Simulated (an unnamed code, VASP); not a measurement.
## Ca4As3 (Pbam): VASP beside the unnamed code

Wanted: the spread between two codes on one cell, functional and k mesh. The structure shown is the start of the unnamed-code relaxation below; VASP solves that cell, so the two are compared at the walk's first step.

Method: plane waves, with VASP 6.6.1 beside it; PBEsol, in the unnamed code.

## Step 1: Starting point

The cell holds 56 atoms: 32 Ca and 24 As. Cell: a = 11.552 Å, b = 12.110 Å, c = 10.393 Å, α = 90.0°, β = 90.0°, γ = 90.0°.

## Step 2: unnamed code: relaxation, PBEsol

The unnamed code runs on its PAW soft_1 files.

The two programs are compared at the cell with which this relaxation starts, whose forces are those of its first step.

The input, input.yaml:

```yaml
crystal:
  lattice:
    - [11.5519964, 0.0, 0.0]
    - [0.0, 12.1104852, 0.0]
    - [0.0, 0.0, 10.3925928]
  atoms:
    - { symbol: Ca, position: [0.5946283, 0.26403946, 0.27322687] }
    - { symbol: Ca, position: [0.4053717, 0.73596054, 0.27322687] }
    - { symbol: Ca, position: [0.0946283, 0.23596054, 0.72677313] }
    - { symbol: Ca, position: [0.9053717, 0.76403946, 0.72677313] }
    - { symbol: Ca, position: [0.4053717, 0.73596054, 0.72677313] }
    - { symbol: Ca, position: [0.5946283, 0.26403946, 0.72677313] }
    - { symbol: Ca, position: [0.9053717, 0.76403946, 0.27322687] }
    - { symbol: Ca, position: [0.0946283, 0.23596054, 0.27322687] }
    - { symbol: Ca, position: [0.82439736, 0.06670857, 0.32382769] }
    - { symbol: Ca, position: [0.17560264, 0.93329143, 0.32382769] }
    - { symbol: Ca, position: [0.32439736, 0.43329143, 0.67617231] }
    - { symbol: Ca, position: [0.67560264, 0.56670857, 0.67617231] }
    - { symbol: Ca, position: [0.17560264, 0.93329143, 0.67617231] }
    - { symbol: Ca, position: [0.82439736, 0.06670857, 0.67617231] }
    - { symbol: Ca, position: [0.67560264, 0.56670857, 0.32382769] }
    - { symbol: Ca, position: [0.32439736, 0.43329143, 0.32382769] }
    - { symbol: Ca, position: [0.87632481, 0.36519816, 0.5] }
    - { symbol: Ca, position: [0.12367519, 0.63480184, 0.5] }
    - { symbol: Ca, position: [0.37632481, 0.13480184, 0.5] }
    - { symbol: Ca, position: [0.62367519, 0.86519816, 0.5] }
    - { symbol: Ca, position: [0.72628055, 0.42376374, 0.0] }
    - { symbol: Ca, position: [0.27371945, 0.57623626, 0.0] }
    - { symbol: Ca, position: [0.22628055, 0.07623626, 0.0] }
    - { symbol: Ca, position: [0.77371945, 0.92376374, 0.0] }
    - { symbol: Ca, position: [0.89798358, 0.20674383, 0.0] }
    - { symbol: Ca, position: [0.10201642, 0.79325617, 0.0] }
    - { symbol: Ca, position: [0.39798358, 0.29325617, 0.0] }
    - { symbol: Ca, position: [0.60201642, 0.70674383, 0.0] }
    - { symbol: Ca, position: [0.5, 0.0, 0.18432761] }
    - { symbol: Ca, position: [0.0, 0.5, 0.81567239] }
    - { symbol: Ca, position: [0.5, 0.0, 0.81567239] }
    - { symbol: Ca, position: [0.0, 0.5, 0.18432761] }
    - { symbol: As, position: [0.83744785, 0.32356238, 0.23353103] }
    - { symbol: As, position: [0.16255215, 0.67643762, 0.23353103] }
    - { symbol: As, position: [0.33744785, 0.17643762, 0.76646897] }
    - { symbol: As, position: [0.66255215, 0.82356238, 0.76646897] }
    - { symbol: As, position: [0.16255215, 0.67643762, 0.76646897] }
    - { symbol: As, position: [0.83744785, 0.32356238, 0.76646897] }
    - { symbol: As, position: [0.66255215, 0.82356238, 0.23353103] }
    - { symbol: As, position: [0.33744785, 0.17643762, 0.23353103] }
    - { symbol: As, position: [0.53835466, 0.40285557, 0.5] }
    - { symbol: As, position: [0.46164534, 0.59714443, 0.5] }
    - { symbol: As, position: [0.03835466, 0.09714443, 0.5] }
    - { symbol: As, position: [0.96164534, 0.90285557, 0.5] }
    - { symbol: As, position: [0.63599186, 0.11344612, 0.5] }
    - { symbol: As, position: [0.36400814, 0.88655388, 0.5] }
    - { symbol: As, position: [0.13599186, 0.38655388, 0.5] }
    - { symbol: As, position: [0.86400814, 0.61344612, 0.5] }
    - { symbol: As, position: [0.63925108, 0.14237371, 0.0] }
    - { symbol: As, position: [0.36074892, 0.85762629, 0.0] }
    - { symbol: As, position: [0.13925108, 0.35762629, 0.0] }
    - { symbol: As, position: [0.86074892, 0.64237371, 0.0] }
    - { symbol: As, position: [0.5, 0.5, 0.12137381] }
    - { symbol: As, position: [0.0, 0.0, 0.87862619] }
    - { symbol: As, position: [0.5, 0.5, 0.87862619] }
    - { symbol: As, position: [0.0, 0.0, 0.12137381] }
basis:
  ecutwfc: 420
  xc_grid: 2
hamiltonian:
  xc: pbesol
  pseudopotentials: { kind: paw, paw: { folder: soft_1 }, xc_functional: pbe }
kpoints:
  mp_grid: { grid: [3, 3, 3] }
scf:
  occupations: { method: fermi_dirac, width: 0.01 }
  max_iter: 150
output:
  forces: true
  stress: true
relax:
  f_tol: 0.01
  max_steps: 60
  cell: {}
checkpoint:
  write: "../pbesol.run"
  compress: false
  write_wavefunctions: false
  write_every: 100000
```

On the command line:

```
$ dft run input.yaml --threads 4 --pin off --max-ram 7536MiB --backend cpu --events-out ev --progress --plain --runs-dir out
```

Numbers of over 12 decimals in the logs are rounded to 6 here.

The program printed:

```text
Engine: dft, aarch64-unknown-linux-gnu
Pseudopotentials: kind: paw
Pseudopotential: Ca, paw, valence charge 10, recommended cutoff 420 eV (normal), soft_1/Ca.paw
Pseudopotential: As, paw, valence charge 15, recommended cutoff 420 eV (normal), soft_1/As.paw
Functional definition: PBEsol
  exchange = pbesol_x
  correlation = pbesol_c
Crystal: 56 atoms, lattice volume = 1453.927 Å³
Basis set: ecut = 420 eV, 28369 PW (Γ), exchange–correlation on 160×162×144 points (8 copies of the dense FFT grid, shifted against one another)
Bands: 408, of which v1, the nominal top of the filled ones, is band 340 counted from 1 (339 counted from 0)
Symmetry: 8 space group operations
Space group: Pbam (ITA 55), of the structure as read, at distance tolerance 1.1e-4 Å
k-points: 8 of 27
Non-local potential: Ca, projectors of the file, l = 0: 3, l = 1: 2, l = 2: 2
Non-local potential: As, projectors of the file, l = 0: 2, l = 1: 2, l = 2: 3, l = 3: 1
PAW form: soft (Blöchl's): semilocal exchange-correlation on the pseudo side does not see the compensation charge
PAW frozen core: Ca, regenerated for the run's functional, and the local potential with it (the file was generated under x = pbe(κ = 0.804, μ = 0.219515), c = pbe(β = 0.066725))
PAW frozen core: As, regenerated for the run's functional, and the local potential with it (the file was generated under x = pbe(κ = 0.804, μ = 0.219515), c = pbe(β = 0.066725))
PAW one-centre angular grid: Ca, 110 points (default); XC on 64 Gauss nodes
PAW one-centre angular grid: As, 590 points (default); XC on 64 Gauss nodes
Initial density: superposition of atomic densities (chi_scale 0.1, normalization cell, long waves kept (reshape's long-wave potential 0.12 eV rms))
Initial wavefunctions: pseudopotential atomic-orbital guess
Functional: x = pbesol(κ = 0.804, μ = 0.123457), c = pbesol(β = 0.046)
SCF iter   1: F=—  HF=-173003.371344 eV  |F-HF|=—  |Δ(HF+E_count)|=         —  Δρ=5.15e-2  dr2=8.01e1  ethr=3.10e-3  ⟨swp⟩=7.1  Hψ=13143  notcnv=0  defer=319
preconditioner: auto → Resta (q_TF=auto, 2.404 Å⁻¹)  ε∞=6.8  [insulator: Δε(μ)=0.427 eV  Ē_g=5.496 eV  σ=0.010 eV  W_gap=1.00  n_scr=334 (ndim 8)  ℏωp=13.2 eV  f_vac=0.000  D(μ)=0.00/eV (n_scr^D=0)  ε∞_Penn≈6.8]
SCF iter   2: F=—  HF=-172982.176713 eV  |F-HF|=—  |Δ(HF+E_count)|=    2.12e1  Δρ=2.21e-2  dr2=1.12e1  ethr=3.10e-3  ⟨swp⟩=3.6  Hψ=6372  notcnv=0  defer=485
SCF iter   3: F=—  HF=-172978.763954 eV  |F-HF|=—  |Δ(HF+E_count)|=    3.41e0  Δρ=8.93e-3  dr2=1.44e0  ethr=1.64e-3  ⟨swp⟩=4.0  Hψ=6800  notcnv=0  defer=499
SCF iter   4: F=—  HF=-172978.539038 eV  |F-HF|=—  |Δ(HF+E_count)|=   2.25e-1  Δρ=2.93e-3  dr2=2.29e-1  ethr=2.11e-4  ⟨swp⟩=5.8  Hψ=7404  notcnv=0  defer=496
SCF iter   5: F=—  HF=-172978.517419 eV  |F-HF|=—  |Δ(HF+E_count)|=   2.16e-2  Δρ=9.22e-4  dr2=1.78e-2  ethr=3.36e-5  ⟨swp⟩=4.1  Hψ=6570  notcnv=0  defer=496
SCF iter   6: F=—  HF=-172978.516869 eV  |F-HF|=—  |Δ(HF+E_count)|=   5.50e-4  Δρ=2.12e-4  dr2=1.08e-3  ethr=2.61e-6  ⟨swp⟩=6.4  Hψ=6144  notcnv=0  defer=498
SCF iter   7: F=—  HF=-172978.516865 eV  |F-HF|=—  |Δ(HF+E_count)|=   4.20e-6  Δρ=6.72e-5  dr2=9.77e-5  ethr=1.59e-7  ⟨swp⟩=2.5  Hψ=5551  notcnv=0  defer=497
SCF iter   8: F=—  HF=-172978.517814 eV  |F-HF|=—  |Δ(HF+E_count)|=   9.50e-4  Δρ=3.03e-5  dr2=1.93e-5  ethr=1.44e-8  ⟨swp⟩=2.0  Hψ=5298  notcnv=0  defer=496
SCF iter   9: F=—  HF=-172978.517750 eV  |F-HF|=—  |Δ(HF+E_count)|=   6.39e-5  Δρ=1.12e-5  dr2=2.61e-6  ethr=2.84e-9  ⟨swp⟩=2.0  Hψ=5232  notcnv=0  defer=496
SCF iter  10: F=—  HF=-172978.517751 eV  |F-HF|=—  |Δ(HF+E_count)|=   5.04e-7  Δρ=2.79e-6  dr2=1.71e-7  ethr=3.83e-10  ⟨swp⟩=2.0  Hψ=4912  notcnv=0  defer=496
SCF iter  11: F=-172978.517751 eV  HF=-172978.517751 eV  |F-HF|=1.81e-8  |Δ(HF+E_count)|=   3.99e-9  Δρ=7.51e-7  dr2=1.41e-8  ethr=1.47e-11  ⟨swp⟩=4.0  Hψ=11032  notcnv=0
SCF 1 converged in 11 iterations: F = -172978.517751 eV  dr2 = 1.41e-8
  greatest PAW one-centre occupation: 0.999 electrons in one spin orbital (limit 2), on the As atom at site 43 (counted from 0), in its partial waves of l = 2
relax step   1: F+E_penalty+E_count = -172978.51775072 eV  Δ(F+E_penalty+E_count) = +0.000e0 eV  max|allowed force component| = 8.742e-2 eV/Å  Δτ_max = 0.0000 Å  P = -1.595 GPa  Ω = 1453.927 Å³  (11 SCF iters, dr2 threshold 1.00e-7 eV, accepted)
Crystal: 56 atoms, lattice volume = 1375.474 Å³
Basis set: ecut = 420 eV, 26893 PW (Γ), exchange–correlation on 160×162×144 points (8 copies of the dense FFT grid, shifted against one another)
Initial density: handed on by an earlier stage of this run
Initial wavefunctions: those handed on with the density
iter 1 solved again at ethr=5.99e-5 eV; its pass at ethr=3.10e-3 eV (dr2=4.07e-1 eV) is discarded
SCF iter   1: F=—  HF=-172978.841459 eV  |F-HF|=—  |Δ(HF+E_count)|=         —  Δρ=4.18e-3  dr2=4.23e-1  ethr=5.99e-5  ⟨swp⟩=7.2  Hψ=16169  notcnv=0  defer=2
[...]
E_kinetic    = 10516.150986
  E_local      = -74046.673555  (includes V_loc(G=0)·N_el)
  E_nonlocal   = -6494.303346
  E_hartree    = 35900.943196
  E_xc         = -5756.756920
  E_vxc        = -6860.585951  (∫ρ·V_xc dr)
  E_paw        = -74306.306280  (= ΣΔE_a)
  E_vpaw       = -5038.724651  (= ΣTr[D̂ρ^β])
  E_aug_tail   = -0.000324  (compensation charges beyond the density's cutoff)
  E_ewald      = -58818.858126
  E_core_change = 26.995748  (= ΣΔE_core)
  E_smearing   = -0.000000  (= −TS)
  E_closure    = -0.000000  (closes the sum)
  Σ components = -172978.808622   (vs F -172978.808622, Δ=0.00e0)
--- Forces (eV/Å), atoms counted from 1 ---
  atom   1  Ca     0.00258957     0.00165684    -0.00010411
  atom   2  Ca    -0.00258957    -0.00165684    -0.00010411
  atom   3  Ca     0.00258957    -0.00165684     0.00010411
  atom   4  Ca    -0.00258957     0.00165684     0.00010411
  atom   5  Ca    -0.00258957    -0.00165684     0.00010411
  atom   6  Ca     0.00258957     0.00165684     0.00010411
  atom   7  Ca    -0.00258957     0.00165684    -0.00010411
  atom   8  Ca     0.00258957    -0.00165684    -0.00010411
  atom   9  Ca     0.00497651    -0.00173769    -0.00126662
  atom  10  Ca    -0.00497651     0.00173769    -0.00126662
  atom  11  Ca     0.00497651     0.00173769     0.00126662
  atom  12  Ca    -0.00497651    -0.00173769     0.00126662
  atom  13  Ca    -0.00497651     0.00173769     0.00126662
  atom  14  Ca     0.00497651    -0.00173769     0.00126662
  atom  15  Ca    -0.00497651    -0.00173769    -0.00126662
  atom  16  Ca     0.00497651     0.00173769    -0.00126662
  atom  17  Ca    -0.00219239    -0.00472803     0.00000000
  atom  18  Ca     0.00219239     0.00472803     0.00000000
  atom  19  Ca    -0.00219239     0.00472803     0.00000000
  atom  20  Ca     0.00219239    -0.00472803     0.00000000
  atom  21  Ca     0.00306990    -0.00012317     0.00000000
  atom  22  Ca    -0.00306990     0.00012317    -0.00000000
  atom  23  Ca     0.00306990     0.00012317    -0.00000000
  atom  24  Ca    -0.00306990    -0.00012317     0.00000000
[...]
atom  49  As    -0.00407043    -0.00138284     0.00000000
  atom  50  As     0.00407043     0.00138284    -0.00000000
  atom  51  As    -0.00407043     0.00138284     0.00000000
  atom  52  As     0.00407043    -0.00138284    -0.00000000
  atom  53  As    -0.00000000    -0.00000000     0.00183402
  atom  54  As     0.00000000    -0.00000000    -0.00183402
  atom  55  As     0.00000000     0.00000000    -0.00183402
  atom  56  As    -0.00000000     0.00000000     0.00183402
  max |Σ_I F_I| component: 1.73e-18 eV/Å
--- Stress (GPa, compression-positive) ---
       -0.003041       0.000000       0.000000
        0.000000      -0.006500      -0.000000
        0.000000      -0.000000      -0.006539
  P = ⅓ Tr σ = -0.0054 GPa (-0.054 kbar)
--- Relaxed structure (5 steps of the walk, 5 accepted, 1 SCFs on fresh bases) ---
  F+E_penalty+E_count = -172978.80862163 eV   max|allowed force component| = 4.977e-3 eV/Å   (the final SCF, on the basis selected at the relaxed cell)
  cell:  # Å, volume = 1398.7014 Å³
    - [11.400094, 0, 0]
    - [0, 11.911946, -1.7015850982133474e-17]
    - [0, -1.4602124314787426e-17, 10.299921]
  atoms:
    - { symbol: Ca, position: [0.592696, 0.264595, 0.271350] }
    - { symbol: Ca, position: [0.407304, 0.735405, 0.271350] }
    - { symbol: Ca, position: [0.092696, 0.235405, 0.728650] }
    - { symbol: Ca, position: [0.907304, 0.764595, 0.728650] }
    - { symbol: Ca, position: [0.407304, 0.735405, 0.728650] }
    - { symbol: Ca, position: [0.592696, 0.264595, 0.728650] }
    - { symbol: Ca, position: [0.907304, 0.764595, 0.271350] }
    - { symbol: Ca, position: [0.092696, 0.235405, 0.271350] }
    - { symbol: Ca, position: [0.822438, 0.065392, 0.323267] }
    - { symbol: Ca, position: [0.177562, 0.934608, 0.323267] }
    - { symbol: Ca, position: [0.322438, 0.434608, 0.676733] }
    - { symbol: Ca, position: [0.677562, 0.565392, 0.676733] }
    - { symbol: Ca, position: [0.177562, 0.934608, 0.676733] }
    - { symbol: Ca, position: [0.822438, 0.065392, 0.676733] }
    - { symbol: Ca, position: [0.677562, 0.565392, 0.323267] }
    - { symbol: Ca, position: [0.322438, 0.434608, 0.323267] }
    - { symbol: Ca, position: [0.872860, 0.360662, 0.500000] }
    - { symbol: Ca, position: [0.127140, 0.639338, 0.500000] }
    - { symbol: Ca, position: [0.372860, 0.139338, 0.500000] }
    - { symbol: Ca, position: [0.627140, 0.860662, 0.500000] }
    - { symbol: Ca, position: [0.725727, 0.423660, 0] }
    - { symbol: Ca, position: [0.274273, 0.576340, 0] }
    - { symbol: Ca, position: [0.225727, 0.076340, 0] }
    - { symbol: Ca, position: [0.774273, 0.923660, 0] }
    - { symbol: Ca, position: [0.899033, 0.207221, 0] }
    - { symbol: Ca, position: [0.100967, 0.792779, 0] }
    - { symbol: Ca, position: [0.399033, 0.292779, 0] }
    - { symbol: Ca, position: [0.600967, 0.707221, 0] }
    - { symbol: Ca, position: [0.5, 0, 0.186453] }
    - { symbol: Ca, position: [0, 0.5, 0.813547] }
    - { symbol: Ca, position: [0.5, -1.0636702288195961e-19, 0.813547] }
    - { symbol: Ca, position: [0, 0.5, 0.186453] }
    - { symbol: As, position: [0.836100, 0.323595, 0.233286] }
    - { symbol: As, position: [0.163900, 0.676405, 0.233286] }
    - { symbol: As, position: [0.336100, 0.176405, 0.766714] }
    - { symbol: As, position: [0.663900, 0.823595, 0.766714] }
    - { symbol: As, position: [0.163900, 0.676405, 0.766714] }
    - { symbol: As, position: [0.836100, 0.323595, 0.766714] }
    - { symbol: As, position: [0.663900, 0.823595, 0.233286] }
    - { symbol: As, position: [0.336100, 0.176405, 0.233286] }
    - { symbol: As, position: [0.538658, 0.400836, 0.500000] }
    - { symbol: As, position: [0.461342, 0.599164, 0.500000] }
    - { symbol: As, position: [0.038658, 0.099164, 0.500000] }
    - { symbol: As, position: [0.961342, 0.900836, 0.500000] }
    - { symbol: As, position: [0.634012, 0.114338, 0.500000] }
    - { symbol: As, position: [0.365988, 0.885662, 0.500000] }
    - { symbol: As, position: [0.134012, 0.385662, 0.500000] }
    - { symbol: As, position: [0.865988, 0.614338, 0.500000] }
    - { symbol: As, position: [0.639290, 0.144163, 1.312971503280379e-19] }
    - { symbol: As, position: [0.360710, 0.855837, -1.0018609049341776e-19] }
    - { symbol: As, position: [0.139290, 0.355837, -1.0018609049341795e-19] }
    - { symbol: As, position: [0.860710, 0.644163, 1.3129715032803825e-19] }
    - { symbol: As, position: [0.5, 0.5, 0.122697] }
    - { symbol: As, position: [0, 0, 0.877303] }
    - { symbol: As, position: [0.5, 0.5, 0.877303] }
    - { symbol: As, position: [0, 0, 0.122697] }
```

Elapsed: 14 min, on 4 threads of Arm Neoverse V1, shared host; peak memory 4.6 GiB.

In the SCF lines HF is the Harris–Foulkes energy and dr2 the Hartree energy of the density residual, in eV; the loop may stop once dr2 is under the threshold and the program's other checks hold. Hψ counts applications of the Hamiltonian.

(Part 1 of 2 ends here.)

[Lines on the potential files, build, host, timing and source positions are cut from VASP's logs without a mark.]

[Logs are printed without paths, hosts, clocks, repeated set-up lines and the standing remarks that a program may print on its own settings, such as how far it seeks lower states.]

[Hosts, paths, dates, database ids (printed as entryN), source tags and the programs' standing remarks are cut or masked in the printed files.]

[VASP runs that did not converge can be left out without a line of their own.]
